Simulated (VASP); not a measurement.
# Nb2AlC (P6_3/mmc) in VASP: relaxation of cell and atoms with r2SCAN

Aim: the relaxation of cell and atoms of Nb2AlC with r2SCAN.

Everything below comes from runs of VASP 6.6.1. Logs are shortened: lines on timing, memory, paths and dates and some standing lists are left out, and cuts for length are marked.

## Step 1: The cell of the first run

Symmetry: P6_3/mmc, No. 194, hexagonal system. The conventional cell has a = 3.123 Å, b = 3.123 Å, c = 13.938 Å, α = 90.00°, β = 90.00°, γ = 120.00°. Within 4.0 Å of Al (site symmetry -6m2) lie 6 Nb at 2.87 Å and 6 Al at 3.12 Å and 6 C at 3.92 Å. Nb (site symmetry 3m) has 3 C at 2.19 Å and 3 Al at 2.87 Å within 2.9 Å. C (site symmetry -3m) has 6 Nb at 2.19 Å within 2.9 Å.

## Step 2: Relaxation of cell and atoms, r2SCAN

POSCAR

```
Nb2AlC
1.0
    3.1225700000      0.0000000000      0.0000000000
   -1.5612850000      2.7042250000      0.0000000000
    0.0000000000      0.0000000000     13.9380660000
Al Nb C
2 4 2
Direct
    0.3333333333      0.6666666667      0.7500000000
    0.6666666667      0.3333333333      0.2500000000
    0.3333333333      0.6666666667      0.0897490000
    0.6666666667      0.3333333333      0.5897490000
    0.6666666667      0.3333333333      0.9102510000
    0.3333333333      0.6666666667      0.4102510000
    0.0000000000      0.0000000000      0.0000000000
    0.0000000000      0.0000000000      0.5000000000
```

INCAR.step1

```
ALGO = Normal
EDIFF = 1E-4
ENCUT = 600
GGA = PE
ISMEAR = 0
LASPH = T
LCHARG = F
LREAL = F
LWAVE = T
NELM = 80
PREC = Accurate
SIGMA = 0.2
```

INCAR.step2

```
ALGO = Normal
EDIFF = 1E-7
EDIFFG = -0.05
ENCUT = 600
IBRION = 2
ISIF = 3
ISMEAR = 0
ISTART = 1
LASPH = T
LCHARG = F
LMIXTAU = T
LREAL = F
LWAVE = F
METAGGA = R2SCAN
NELM = 80
NSW = 80
PREC = Accurate
SIGMA = 0.2
```

KPOINTS

```
k-points
0
Gamma
  8 8 2
```

Potentials or basis: VASP PAW PBE potentials, release 64 (Al, Nb_sv, C).

Launch:

```bash
> cat potpaw_PBE.64/Al/POTCAR potpaw_PBE.64/Nb_sv/POTCAR potpaw_PBE.64/C/POTCAR > POTCAR
> cp INCAR.step1 INCAR
> mpirun -np 1 vasp_std > vasp.out
> cp INCAR.step2 INCAR
> mpirun -np 1 vasp_std > vasp.out
```

OUTCAR:

```text
EDIFF = 1E-7
   EDIFFG = -0.05
   ENCUT = 600
   IBRION = 2
   ISIF = 3
   ISMEAR = 0
   ISTART = 1
   LASPH = T
   LREAL = F
   METAGGA = R2SCAN
   NELM = 80
   NSW = 80
   PREC = Accurate

 ion  position               nearest neighbor table
   1  0.333  0.667  0.750-   4 2.87   5 2.87   4 2.87   5 2.87   4 2.87   5 2.87
   2  0.667  0.333  0.250-   3 2.87   6 2.87   3 2.87   6 2.87   3 2.87   6 2.87
   3  0.333  0.667  0.090-   7 2.19   7 2.19   7 2.19   2 2.87   2 2.87   2 2.87
   4  0.667  0.333  0.590-   8 2.19   8 2.19   8 2.19   1 2.87   1 2.87   1 2.87
   5  0.667  0.333  0.910-   7 2.19   7 2.19   7 2.19   1 2.87   1 2.87   1 2.87
   6  0.333  0.667  0.410-   8 2.19   8 2.19   8 2.19   2 2.87   2 2.87   2 2.87
   7  0.000  0.000  0.000-   3 2.19   5 2.19   5 2.19   3 2.19   5 2.19   3 2.19
   8  0.000  0.000  0.500-   4 2.19   6 2.19   4 2.19   6 2.19   4 2.19   6 2.19

  LATTYP: Found a hexagonal cell.
 ALAT       =     3.1225700000
 C/A-ratio  =     4.4636520558

  Lattice vectors:

 A1 = (   3.1225700000,   0.0000000000,   0.0000000000)
 A2 = (  -1.5612850000,   2.7042250000,   0.0000000000)
 A3 = (   0.0000000000,   0.0000000000,  13.9380660000)

Analysis of symmetry for initial positions (statically):
=====================================================================
 Subroutine PRICEL returns:
 Original cell was already a primitive cell.

 Routine SETGRP: Setting up the symmetry group for a
 hexagonal supercell.

 Subroutine GETGRP returns: Found 24 space group operations
 (whereof 12 operations were pure point group operations)
 out of a pool of 24 trial point group operations.

The static configuration has the point symmetry D_3d.
 The point group associated with its full space group is D_6h.

Analysis of symmetry for dynamics (positions and initial velocities):
=====================================================================
 Subroutine PRICEL returns:
 Original cell was already a primitive cell.

 Routine SETGRP: Setting up the symmetry group for a
 hexagonal supercell.

 Subroutine GETGRP returns: Found 24 space group operations
 (whereof 12 operations were pure point group operations)
 out of a pool of 24 trial point group operations.

The dynamic configuration has the point symmetry D_3d.
 The point group associated with its full space group is D_6h.

 Subroutine INISYM returns: Found 24 space group operations
 (whereof 12 operations are pure point group operations),
 and found     1 'primitive' translations

----------------------------------------------------------------------------------------

[... 91 lines left out ...]
   ISTART =      1    job   : 0-new  1-cont  2-samecut
   ICHARG =      0    charge: 1-file 2-atom 10-const
   ISPIN  =      1    spin polarized calculation?
   LNONCOLLINEAR =      F non collinear calculations
   LSORBIT =      F    spin-orbit coupling
   LASPH  =      T    aspherical Exc in radial PAW
   ENCUT  =  600.0 eV  44.10 Ry    6.64 a.u.   6.24  6.24 27.84*2*pi/ulx,y,z
   NELM   =     80;   NELMIN=  2; NELMDL=  0     # of ELM steps
   EDIFF  = 0.1E-06   stopping-criterion for ELM
   LREAL  =      F    real-space projection
   EDIFFG = -.5E-01   stopping-criterion for IOM
   NSW    =     80    number of steps for IOM
   IBRION =      2    ionic relax: 0-MD 1-quasi-New 2-CG
   NFREE  =      1    steps in history (QN), initial steepest desc. (CG)
   ISIF   =      3    stress and relaxation
   ISYM   =      2    0-nonsym 1-usesym 2-fastsym
   POTIM  = 0.5000    time-step for ionic-motion
   TEBEG  =    0.0;   TEEND  =   0.0 temperature during run
   PSTRESS=    0.0 pullay stress
   NELECT =      66.0000    total number of electrons
   NUPDOWN=      -1.0000    fix difference up-down
   EMIN   =  10.00;   EMAX   =-10.00  energy-range for DOS
   EFERMI =   0.00;   METHOD = LEGACY
   ISMEAR =     0;   SIGMA  =   0.20  broadening in eV -4-tet -1-fermi 0-gaus
   EFERMI_NEDOS =   21; number of points for ismear=-14 and -15
   IALGO  =     38    algorithm
   IMIX   =      4    mixing-type and parameters
     AMIX     =   0.40;   BMIX     =  1.00
     AMIX_MAG =   1.60;   BMIX_MAG =  1.00
  volume/ion in A,a.u.               =      14.71        99.28
  Fermi-wavevector in a.u.,A,eV,Ry     =   1.350010  2.551149 24.796983  1.822527
  Thomas-Fermi vector in A             =   2.477550
   LORBIT       =      0    0 simple, 1 ext, 2 COOP (PROOUT), +10 PAW based schemes
   METAGGA = R2SCAN    functional components
   LHFCALC =     F    Hartree Fock is set to
   AEXX    =    0.0000 exact exchange contribution
   IVDW    =     0    specifies the selected vdW correction
   LEPSILON=     F    determine dielectric tensor
   LRPA    =     F    only Hartree local field effects (RPA)
 conjugate gradient relaxation of ions
 non-spin polarized calculation
 Gauss-broadening in eV      SIGMA  =   0.20
  energy-cutoff  :      600.00
  volume of cell :      117.69
 maximum number of plane-waves:      3956
 NGX is ok and might be reduce to    28
   NGX = 13   NGY = 13   NGZ = 55

--------------------------------------- Ionic step        1  -------------------------------------------

 number of electron      66.0000002 magnetization

 Free energy of the ion-electron system (eV)
  ---------------------------------------------------
  ext. energy  EPLUGINS =         0.00000000
  ---------------------------------------------------
  free energy    TOTEN  =      -137.51506576 eV

  energy without entropy =     -137.43030433  energy(sigma->0) =     -137.47268504

------------------------ aborting loop because EDIFF is reached ----------------------------------------

  FORCE on cell =-STRESS in cart. coord.  units (eV):
  Direction    XX          YY          ZZ          XY          YZ          ZX
  --------------------------------------------------------------------------------------
  -------------------------------------------------------------------------------------
  Total       -1.9059143     -1.9059144     -1.8189399      0.0000000      0.0000000      0.0000000
  in kB      -25.9451644    -25.9451655    -24.7611841      0.0000000      0.0000000      0.0000000
  external PRESSURE =     -25.5505047 kB  Pullay stress =       0.0000000 kB
[... 113 lines left out ...]
--------------------------------------- Ionic step        4  -------------------------------------------

 number of electron      66.0000002 magnetization

 Free energy of the ion-electron system (eV)
  ---------------------------------------------------
  ext. energy  EPLUGINS =         0.00000000
  ---------------------------------------------------
  free energy    TOTEN  =      -137.52838575 eV

  energy without entropy =     -137.44468547  energy(sigma->0) =     -137.48653561

 E-fermi :  10.4299     XC(G=0): -12.8816

 val. band max:       10.3192248505   @ k =   0.2500   0.1250   0.5000
 cond. band min:      10.5002964919   @ k =   0.1250   0.0000   0.0000
 fundamental gap:      0.1810716414
 Fermi energy:        10.4299439546

 k-point     1 :       0.0000    0.0000    0.0000
  band No.  band energies     occupation
      1     -46.5822      2.00000
      2     -46.5820      2.00000
      3     -46.4963      2.00000
      4     -46.4961      2.00000
      5     -22.3464      2.00000
      6     -22.3380      2.00000
[... 864 lines left out ...]
  FREE ENERGIE OF THE ION-ELECTRON SYSTEM (eV)
  ---------------------------------------------------
  free  energy   TOTEN  =      -137.5283857524 eV

  energy  without entropy=     -137.4446854655  energy(sigma->0) =     -137.48653561

 reached required accuracy - stopping structural energy minimisation
```

OUTCAR.step1:

```text
EDIFF = 1E-4
   ENCUT = 600
   GGA = PE
   ISMEAR = 0
[... 1081 lines left out ...]
      1.56129      0.90141     12.68714         0.000000      0.000000      0.417475
     -0.00000      1.80282      5.71811        -0.000000      0.000000      0.417475
      0.00000      0.00000      0.00000        -0.000000      0.000000     -0.000000
      0.00000      0.00000      6.96903        -0.000000      0.000000     -0.000000
 -----------------------------------------------------------------------------------
    total drift:                               -0.000000      0.000000     -0.000000

  FREE ENERGIE OF THE ION-ELECTRON SYSTEM (eV)
  ---------------------------------------------------
  free  energy   TOTEN  =       -71.1828512313 eV

  energy  without entropy=      -71.0920460221  energy(sigma->0) =      -71.13744863
```

OSZICAR.step1:

```text
N       E                     dE             d eps       ncg     rms          rms(c)
DAV:   1     0.835263335525E+03    0.83526E+03   -0.37746E+04  1560   0.189E+03
DAV:   2     0.177827626200E+01   -0.83349E+03   -0.81532E+03  1867   0.715E+02
DAV:   3    -0.750274780746E+02   -0.76806E+02   -0.75639E+02  2648   0.160E+02
DAV:   4    -0.797963575901E+02   -0.47689E+01   -0.47136E+01  2336   0.356E+01
DAV:   5    -0.802004919308E+02   -0.40413E+00   -0.40037E+00  2706   0.113E+01    0.209E+01
DAV:   6    -0.711166970050E+02    0.90838E+01   -0.63538E+01  2160   0.364E+01    0.595E+00
DAV:   7    -0.711926512799E+02   -0.75954E-01   -0.53479E+00  2473   0.109E+01    0.372E+00
DAV:   8    -0.711829298532E+02    0.97214E-02   -0.57357E-01  2248   0.355E+00    0.173E+00
DAV:   9    -0.711827731652E+02    0.15669E-03   -0.11176E-01  2458   0.215E+00    0.600E-01
DAV:  10    -0.711826163206E+02    0.15684E-03   -0.25941E-02  2169   0.101E+00    0.116E-01
DAV:  11    -0.711828013161E+02   -0.18500E-03   -0.19687E-03  2184   0.359E-01    0.588E-02
DAV:  12    -0.711828512313E+02   -0.49915E-04   -0.18963E-04  1258   0.129E-01
   1 F= -.71182851E+02 E0= -.71137449E+02  d E =-.908052E-01
```

It took 34 min on 1 thread of Intel Xeon 8259CL, shared host; peak memory 0.38 GiB.

What came out:

```yaml
Free_energy: -137.5284 eV
Relaxed_volume: 14.54 Å³/atom
Relaxed_cell: a = 3.110 Å, b = 3.110 Å, c = 13.885 Å, α = 90.00°, β = 90.00°, γ = 120.00°
Space_group_after_relaxing_to_0.1_Å: P6_3/mmc (No. 194)
Energy_gained_by_relaxing: 1.7 meV/atom
Ionic_steps: 4
Pressure_after_relaxing: 0.2 GPa
Largest_force_after_relaxing: 0.048 eV/Å
Band_gap_on_the_k_mesh: zero (bands 33 and 34 overlap by 2.51 eV)
```

Forces in eV/Å, atoms in the order of the input:
```
Al   0.000  0.000  0.000
Al   0.000  0.000  0.000
Nb   0.000  0.000 -0.048
Nb   0.000  0.000 -0.048
Nb   0.000  0.000  0.048
Nb   0.000  0.000  0.048
C    0.000  0.000  0.000
C    0.000  0.000  0.000
```

Step by step:
| step | energy change (eV) | largest force (eV/Å) | pressure (GPa) | volume (Å³) |
| --- | --- | --- | --- | --- |
| 1 | 0.0000 | 0.2683 | -2.56 | 117.69 |
| 2 | 0.0388 | 0.4062 | 5.73 | 113.74 |
| 3 | -0.0133 | 0.0532 | 0.09 | 116.35 |
| 4 | -0.0133 | 0.0484 | 0.15 | 116.32 |

Final structure:
```cif
data_structure
_symmetry_space_group_name_H-M 'P 1'
_symmetry_Int_Tables_number 1
_cell_length_a 3.1102
_cell_length_b 3.1102
_cell_length_c 13.8852
_cell_angle_alpha 90.000
_cell_angle_beta 90.000
_cell_angle_gamma 120.000
_cell_volume 116.32
loop_
_atom_site_label
_atom_site_type_symbol
_atom_site_fract_x
_atom_site_fract_y
_atom_site_fract_z
_atom_site_occupancy
Al1 Al 0.33333 0.66667 0.75000 1
Al2 Al 0.66667 0.33333 0.25000 1
Nb1 Nb 0.33333 0.66667 0.08943 1
Nb2 Nb 0.66667 0.33333 0.58943 1
Nb3 Nb 0.66667 0.33333 0.91057 1
Nb4 Nb 0.33333 0.66667 0.41057 1
C1 C 0.00000 0.00000 0.00000 1
C2 C 0.00000 0.00000 0.50000 1
```

Caveat: the PAW data sets were made with another functional, which shifts forces and pressure a little; the relaxation stopped at a loose force limit of 0.05 eV/Å, so its end isn't a converged minimum.

The gap in the log of VASP goes by the Fermi energy; the results here count the filled bands.